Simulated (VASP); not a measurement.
# SiO2 (P3_221) in VASP: single point with HSE06

Aim: the single point of SiO2 with HSE06.

Everything below comes from runs of VASP 6.6.1. Logs are shortened: lines on timing, memory, paths and dates and some standing lists are left out, and cuts for length are marked.

**1. The cell of the first run**

Symmetry: P3_221, No. 154, trigonal system. The conventional cell has a = 5.021 Å, b = 5.021 Å, c = 5.509 Å, α = 90.00°, β = 90.00°, γ = 120.00°. Within 2.2 Å of Si (site symmetry 2) lie 4 O at 1.63 Å. Within 2.2 Å of Si (site symmetry 2) lie 4 O at 1.63 Å. Si (site symmetry 2) has 4 O at 1.63 Å within 2.2 Å. O (site symmetry 1) has 2 Si at 1.63 Å within 2.2 Å. O (site symmetry 1) has 2 Si at 1.63 Å within 2.2 Å. Within 2.2 Å of O (site symmetry 1) lie 2 Si at 1.63 Å. O (site symmetry 1) has 2 Si at 1.63 Å within 2.2 Å. Within 2.2 Å of O (site symmetry 1) lie 2 Si at 1.63 Å.

**2. Single point, HSE06**

File POSCAR:

```
SiO2
1.0
   -2.5104095535      4.3481568945      5.5092742690
    5.0208191071      0.0000000000      5.5092742690
    5.0208191071      8.6963137890      0.0000000000
Si O
12 24
Direct
    0.4049040057      0.9284293276      0.0357853362
    0.9049040057      0.4284293276      0.2857853362
    0.0000000000      0.0000000000      0.2617626610
    0.5000000000      0.5000000000      0.0117626610
    0.0950959943      0.5715706724      0.4524520028
    0.5950959943      0.0715706724      0.2024520028
    0.4049040057      0.9284293276      0.5357853362
    0.9049040057      0.4284293276      0.7857853362
    0.0000000000      0.0000000000      0.7617626610
    0.5000000000      0.5000000000      0.5117626610
    0.0950959943      0.5715706724      0.9524520028
    0.5950959943      0.0715706724      0.7024520028
    0.0622037887      0.4766466874      0.3409667162
    0.5622037887      0.9766466874      0.0909667162
    0.0640232942      0.8081605153      0.3886982930
    0.5640232942      0.3081605153      0.1386982930
    0.1820486313      0.0234685115      0.1161971337
    0.6820486313      0.5234685115      0.3661971337
    0.3179513687      0.4765314885      0.4689557051
    0.8179513687      0.9765314885      0.2189557051
    0.4359767058      0.6918394847      0.0747901978
    0.9359767058      0.1918394847      0.3247901978
    0.4377962113      0.0233533126      0.3603919542
    0.9377962113      0.5233533126      0.1103919542
    0.0622037887      0.4766466874      0.8409667162
    0.5622037887      0.9766466874      0.5909667162
    0.0640232942      0.8081605153      0.8886982930
    0.5640232942      0.3081605153      0.6386982930
    0.1820486313      0.0234685115      0.6161971337
    0.6820486313      0.5234685115      0.8661971337
    0.3179513687      0.4765314885      0.9689557051
    0.8179513687      0.9765314885      0.7189557051
    0.4359767058      0.6918394847      0.5747901978
    0.9359767058      0.1918394847      0.8247901978
    0.4377962113      0.0233533126      0.8603919542
    0.9377962113      0.5233533126      0.6103919542
```

File INCAR.step1:

```
SYSTEM = SiO2
PREC     = Accurate       ! precision mode
ENCUT    = 520            ! plane-wave cutoff, eV
EDIFF    = 1E-5           ! SCF threshold, eV
ISMEAR   = 0              ! smearing method
SIGMA    = 0.01           ! smearing width, eV
LREAL    = Auto         
LASPH    = .True.         ! aspherical terms in the spheres
NELM     = 120            ! most SCF steps
ALGO     = Normal         ! electronic algorithm
ISIF     = 2              ! what is computed and relaxed
LWAVE    = .True.         ! write WAVECAR
NBANDS   = 120            ! bands
GGA      = PE             ! functional
GGA_COMPAT= .False.
```

File INCAR.step2:

```
SYSTEM = SiO2
PREC     = Accurate       ! precision mode
ENCUT    = 520            ! plane-wave cutoff, eV
EDIFF    = 1E-6           ! SCF threshold, eV
ISMEAR   = 0              ! smearing method
SIGMA    = 0.01           ! smearing width, eV
LREAL    = Auto         
LASPH    = .True.         ! aspherical terms in the spheres
NELM     = 120            ! most SCF steps
ALGO     = Normal         ! electronic algorithm
ISIF     = 2              ! what is computed and relaxed
LWAVE    = .False.        ! write WAVECAR
LCHARG   = .True.         ! write CHGCAR
GGA      = PE             ! functional
LHFCALC  = .True.         ! exact exchange
HFSCREEN = 0.2079         ! screening, 1/A
PRECFOCK = Fast         
LELF     = .True.         ! ELF
LVHAR    = .True.       
NBANDS   = 120            ! bands
ISTART   = 1            
GGA_COMPAT= .False.
```

File KPOINTS:

```
Automatic mesh
0
Gamma
  1 1 1
  0.25 0.25 0.25
```

Potentials or basis: VASP PAW PBE potentials, release 64 (Si, O).

Run with:

```sh
$ cat potpaw_PBE.64/Si/POTCAR potpaw_PBE.64/O/POTCAR > POTCAR
$ cp INCAR.step1 INCAR
$ mpirun -np 1 vasp_std > vasp.out
$ cp INCAR.step2 INCAR
$ mpirun -np 1 vasp_std > vasp.out
```

OUTCAR:

```text
SYSTEM = SiO2
   PREC = Accurate
   ENCUT = 520
   EDIFF = 1E-6
   ISMEAR = 0
   LREAL = Auto
   LASPH = .True.
   NELM = 120
   ISIF = 2
   GGA = PE
   LHFCALC = .True.
   HFSCREEN = 0.2079
   PRECFOCK = Fast
   ISTART = 1

 ion  position               nearest neighbor table
   1  0.405  0.928  0.036-  17 1.63  35 1.63  21 1.63  14 1.63   4 3.12   6 3.12   3 3.12  12 3.12

   2  0.905  0.428  0.286-  18 1.63  24 1.63  22 1.63  13 1.63   3 3.12   5 3.12  10 3.12  11 3.12

   3  0.000  0.000  0.262-  15 1.63  22 1.63  20 1.63  17 1.63   5 3.12   2 3.12   1 3.12   6 3.12
[... 41 lines left out ...]
  35  0.438  0.023  0.860-   1 1.63  12 1.63
  36  0.938  0.523  0.610-   8 1.63   5 1.63

  LATTYP: Found a base centered monoclinic cell.
 ALAT       =    12.1085522004
 B/A-ratio  =     0.7181960027
 C/A-ratio  =     0.8293013110
 COS(beta)  =    -0.4146506555

  Lattice vectors:

 A1 = (   2.5104095535,  -4.3481568945,  -5.5092742690)
 A2 = (  -5.0208191071,   0.0000000000,  -5.5092742690)
 A3 = (   5.0208191071,   8.6963137890,   0.0000000000)

Analysis of symmetry for initial positions (statically):
=====================================================================
 Subroutine PRICEL returns following result:

  LATTYP: Found a hexagonal cell.
 ALAT       =     5.0208191071
 C/A-ratio  =     1.0972859511

  Lattice vectors:

 A1 = (   2.5104095536,   4.3481568945,   0.0000000000)
 A2 = (  -5.0208191071,   0.0000000000,   0.0000000000)
 A3 = (   0.0000000000,   0.0000000000,   5.5092742690)

   4 primitive cells build up your supercell.

 Routine SETGRP: Setting up the symmetry group for a
 base centered monoclinic supercell.

 Subroutine GETGRP returns: Found  1 space group operations
 (whereof  1 operations were pure point group operations)
 out of a pool of  4 trial point group operations.

The static configuration has the point symmetry C_1 .

Analysis of symmetry for dynamics (positions and initial velocities):
=====================================================================
 Subroutine PRICEL returns following result:

  LATTYP: Found a hexagonal cell.
 ALAT       =     5.0208191071
 C/A-ratio  =     1.0972859511

  Lattice vectors:

 A1 = (   2.5104095536,   4.3481568945,   0.0000000000)
 A2 = (  -5.0208191071,   0.0000000000,   0.0000000000)
 A3 = (   0.0000000000,   0.0000000000,   5.5092742690)

   4 primitive cells build up your supercell.

 Routine SETGRP: Setting up the symmetry group for a
 base centered monoclinic supercell.

 Subroutine GETGRP returns: Found  1 space group operations
 (whereof  1 operations were pure point group operations)
 out of a pool of  4 trial point group operations.

The dynamic configuration has the point symmetry C_1 .

 Subroutine INISYM returns: Found  1 space group operations
 (whereof  1 operations are pure point group operations),
 and found     4 'primitive' translations

----------------------------------------------------------------------------------------

                                     Primitive cell

  volume of cell :     120.2747

  direct lattice vectors                    reciprocal lattice vectors
     2.510409554  4.348156894  0.000000000     0.000000000  0.229982502  0.000000000
    -5.020819107  0.000000000  0.000000000    -0.199170689  0.114991251  0.000000000
     0.000000000  0.000000000  5.509274269     0.000000000  0.000000000  0.181512111

  length of vectors
     5.020819107  5.020819107  5.509274269     0.229982502  0.229982502  0.181512111

  position of ions in fractional coordinates (direct lattice)
     0.476474678  0.476474678  0.333333333
     0.523525322  1.000000000  1.000000000
     1.000000000  0.523525322  0.666666667
     0.744137221  0.585557101  0.538850476
     0.841419880  0.255862779  0.872183810
     0.414442899  0.158580120  0.205517143
     0.255862779  0.841419880  0.794482857
     0.585557101  0.744137221  0.127816190
     0.158580120  0.414442899  0.461149524

  ion indices of the primitive-cell ions
   primitive index   ion index
                 1           1
                 2           4
                 3           6
                 4          14
                 5          27
                 6          17
                 7          20
                 8          21
                 9          35

----------------------------------------------------------------------------------------

 KPOINTS: Automatic mesh

Automatic generation of k-mesh.
 Grid dimensions read from file:
 generate k-points for:    1    1    1

 Generating k-lattice:

  Cartesian coordinates                     Fractional coordinates (reciprocal lattice)
    -0.099585344  0.057495625  0.090756055     1.000000000  0.000000000  0.000000000
     0.099585344 -0.057495625  0.090756055     0.000000000  1.000000000 -0.000000000
     0.049792672  0.086243438 -0.045378028     0.000000000  0.000000000  1.000000000

  Length of vectors
     0.146491124  0.146491124  0.109436768

  Shift w.r.t. Gamma in fractional coordinates (k-lattice)
     0.250000000  0.250000000  0.250000000

 Subroutine IBZKPT returns following result:
 ===========================================

 Found      1 irreducible k-points:

 Following reciprocal coordinates:
            Coordinates               Weight
  0.250000  0.250000  0.250000      2.000000
   k-points           NKPTS =      1   k-points in BZ     NKDIM =      2   number of bands    NBANDS=    120
   number of dos      NEDOS =    301   number of ions     NIONS =     36
   total plane-waves  NPLWV = 250880
   dimension x,y,z NGX =    56 NGY =   56 NGZ =   80
   dimension x,y,z NGXF=   112 NGYF=  112 NGZF=  160
   ions per type =              12  24
   NGX,Y,Z   is equivalent  to a cutoff of  12.49, 12.49, 13.24 a.u.
   NGXF,Y,Z  is equivalent  to a cutoff of  24.98, 24.98, 26.49 a.u.
 SYSTEM =  SiO2
   PREC   = accura    normal or accurate (medium, high low for compatibility)
   ISTART =      1    job   : 0-new  1-cont  2-samecut
   ICHARG =      0    charge: 1-file 2-atom 10-const
   ISPIN  =      1    spin polarized calculation?
   LNONCOLLINEAR =      F non collinear calculations
   LSORBIT =      F    spin-orbit coupling
   LASPH  =      T    aspherical Exc in radial PAW
   ENCUT  =  520.0 eV  38.22 Ry    6.18 a.u.  13.86 13.86 18.67*2*pi/ulx,y,z
   NELM   =    120;   NELMIN=  2; NELMDL=  0     # of ELM steps
   EDIFF  = 0.1E-05   stopping-criterion for ELM
   LREAL  =      T    real-space projection
   EDIFFG = 0.1E-04   stopping-criterion for IOM
   NSW    =      0    number of steps for IOM
   IBRION =     -1    ionic relax: 0-MD 1-quasi-New 2-CG
   NFREE  =      0    steps in history (QN), initial steepest desc. (CG)
   ISIF   =      2    stress and relaxation
   ISYM   =      3    0-nonsym 1-usesym 2-fastsym
   POTIM  = 0.5000    time-step for ionic-motion
   TEBEG  =    0.0;   TEEND  =   0.0 temperature during run
   PSTRESS=    0.0 pullay stress
   NELECT =     192.0000    total number of electrons
   NUPDOWN=      -1.0000    fix difference up-down
   EMIN   =  10.00;   EMAX   =-10.00  energy-range for DOS
   EFERMI =   0.00;   METHOD = LEGACY
   ISMEAR =     0;   SIGMA  =   0.01  broadening in eV -4-tet -1-fermi 0-gaus
   EFERMI_NEDOS =   21; number of points for ismear=-14 and -15
   IALGO  =     38    algorithm
   IMIX   =      1    mixing-type and parameters
     AMIX     =   0.40;   BMIX     =  1.00
     AMIX_MAG =   1.60;   BMIX_MAG =  1.00
  volume/ion in A,a.u.               =      13.36        90.18
  Fermi-wavevector in a.u.,A,eV,Ry     =   1.205306  2.277697 19.766022  1.452762
  Thomas-Fermi vector in A             =   2.341006
   LORBIT       =      0    0 simple, 1 ext, 2 COOP (PROOUT), +10 PAW based schemes
   GGA     = PE    functional components
   LHFCALC =     T    Hartree Fock is set to
   PRECFOCK=fast      Normal, Fast or Accurate (Low or Medium for compatibility)
   ENCUT4O =  -1.0   cutoff for four orbital integrals eV
   NKREDX  =     1    reduce k-point grid by
   NKREDY  =     1    reduce k-point grid by
   NKREDZ  =     1    reduce k-point grid by
   AEXX    =    0.2500 exact exchange contribution
   HFSCREEN=    0.2079 screening length (either q_TF or 0.3 A-1)
   HFSCREENC=   0.2079 screening length for correlation (either q_TF or 0.3 A-1)
   ENCUTFOCK=  -1.0 apply spherical cutoff to Coloumb kernel
   IVDW    =     0    specifies the selected vdW correction
   LEPSILON=     F    determine dielectric tensor
   LRPA    =     F    only Hartree local field effects (RPA)
 non-spin polarized calculation
 Gauss-broadening in eV      SIGMA  =   0.01
  energy-cutoff  :      520.00
  volume of cell :      481.10
 maximum number of plane-waves:     12934
 NGX is ok and might be reduce to    56
  NGX = 30; NGY = 30; NGZ = 40

 number of electron     192.0000026 magnetization

 Free energy of the ion-electron system (eV)
  ---------------------------------------------------
  ext. energy  EPLUGINS =         0.00000000
  ---------------------------------------------------
  free energy    TOTEN  =      -349.81948390 eV

  energy without entropy =     -349.81948390  energy(sigma->0) =     -349.81948390

 E-fermi :  -0.6341     XC(G=0):  -7.3618

 val. band max:       -0.7225095251   @ k =   0.2500   0.2500   0.2500
 cond. band min:       7.3141154017   @ k =   0.2500   0.2500   0.2500
 fundamental gap:      8.0366249269
 Fermi energy:        -0.6341094209

 k-point     1 :       0.2500    0.2500    0.2500
  band No.  band energies     occupation
      1     -21.4021      2.00000
      2     -21.0051      2.00000
      3     -20.9706      2.00000
      4     -20.8514      2.00000
      5     -20.7210      2.00000
      6     -20.7071      2.00000
[... 100 lines left out ...]
    107      10.3643      0.00000
    108      10.4789      0.00000
 [bands above 108 left out]

------------------------ aborting loop because EDIFF is reached ----------------------------------------

  FORCE on cell =-STRESS in cart. coord.  units (eV):
  Direction    XX          YY          ZZ          XY          YZ          ZX
  --------------------------------------------------------------------------------------
  -------------------------------------------------------------------------------------
  Total      -16.2204602    -16.0260701    -15.8756529      0.1519733      0.0982171      0.1085778
  in kB      -54.0181353    -53.3707682    -52.8698419      0.5061087      0.3270872      0.3615907
  external PRESSURE =     -53.4195818 kB  Pullay stress =       0.0000000 kB

 VOLUME and BASIS-vectors are now :
 -----------------------------------------------------------------------------
  energy-cutoff  :      520.00
  volume of cell :      481.10
      direct lattice vectors                 reciprocal lattice vectors
    -2.510409554  4.348156894  5.509274269    -0.099585344  0.057495625  0.090756055
     5.020819107  0.000000000  5.509274269     0.099585344 -0.057495625  0.090756055
     5.020819107  8.696313789  0.000000000     0.049792672  0.086243438 -0.045378028

 POSITION                                       TOTAL-FORCE (eV/Angst)
 -----------------------------------------------------------------------------------
      3.82467      2.07179      7.34570         0.013989     -0.023799      0.003192
      1.31426      6.41994      7.34570         0.013989     -0.023799      0.003192
      1.31426      2.27637      0.00000         0.011339      0.020028      0.000109
      1.31426      2.27637      5.50927         0.011339      0.020028      0.000109
      4.90270      4.34816      3.67285        -0.024668      0.002163     -0.001773
     -0.11812      4.34816      3.67285        -0.024668      0.002163     -0.001773
[... 28 lines left out ...]
      3.33808      9.38585      2.54060        -0.190020      0.254696      0.150488
      3.33808      9.38585      8.04987        -0.190020      0.254696      0.150488
 -----------------------------------------------------------------------------------
    total drift:                                0.011825     -0.018869      0.018588

  FREE ENERGIE OF THE ION-ELECTRON SYSTEM (eV)
  ---------------------------------------------------
  free  energy   TOTEN  =      -349.8194838985 eV

  energy  without entropy=     -349.8194838985  energy(sigma->0) =     -349.81948390
```

It took 12 min on 1 thread of AMD EPYC 7R43 (Zen 3), shared host; peak memory 0.7 GiB.

What came out:

* Free energy: -349.8195 eV
* Pressure: -5.3 GPa
* Largest force: 0.352 eV/Å
* Band gap on the k mesh: 8.04 eV

Forces on the atoms (eV/Å):
```
Si   0.014 -0.024  0.003
Si   0.014 -0.024  0.003
Si   0.011  0.020  0.000
Si   0.011  0.020  0.000
Si  -0.025  0.002 -0.002
Si  -0.025  0.002 -0.002
Si   0.014 -0.024  0.003
Si   0.014 -0.024  0.003
Si   0.011  0.020  0.000
Si   0.011  0.020  0.000
Si  -0.025  0.002 -0.002
Si  -0.025  0.002 -0.002
O    0.312 -0.040 -0.152
O    0.312 -0.040 -0.152
O   -0.188 -0.256 -0.144
O   -0.188 -0.256 -0.144
O   -0.121  0.293 -0.145
O   -0.121  0.293 -0.145
O    0.311  0.039  0.147
O    0.311  0.039  0.147
O   -0.126 -0.290  0.142
O   -0.126 -0.290  0.142
O   -0.190  0.255  0.150
O   -0.190  0.255  0.150
O    0.312 -0.040 -0.152
O    0.312 -0.040 -0.152
O   -0.188 -0.256 -0.144
O   -0.188 -0.256 -0.144
O   -0.121  0.293 -0.145
O   -0.121  0.293 -0.145
O    0.311  0.039  0.147
O    0.311  0.039  0.147
O   -0.126 -0.290  0.142
O   -0.126 -0.290  0.142
O   -0.190  0.255  0.150
O   -0.190  0.255  0.150
```

Levels at points of the mesh, in eV from the valence-band top:
| k point | band 92 | band 93 | band 94 | band 95 | band 96 | band 97 | band 98 | band 99 | band 100 | band 101 |
| --- | --- | --- | --- | --- | --- | --- | --- | --- | --- | --- |
| (0.25, 0.25, 0.25) | -0.36 | -0.24 | -0.18 | -0.07 | 0.00 | 8.04 | 9.97 | 10.30 | 10.36 | 10.56 |

Caveat: the k points lie up to 0.92 Å⁻¹ apart; the PAW data sets were made with another functional, which shifts forces and pressure a little; a shifted mesh leaves out Γ, where band edges can lie.
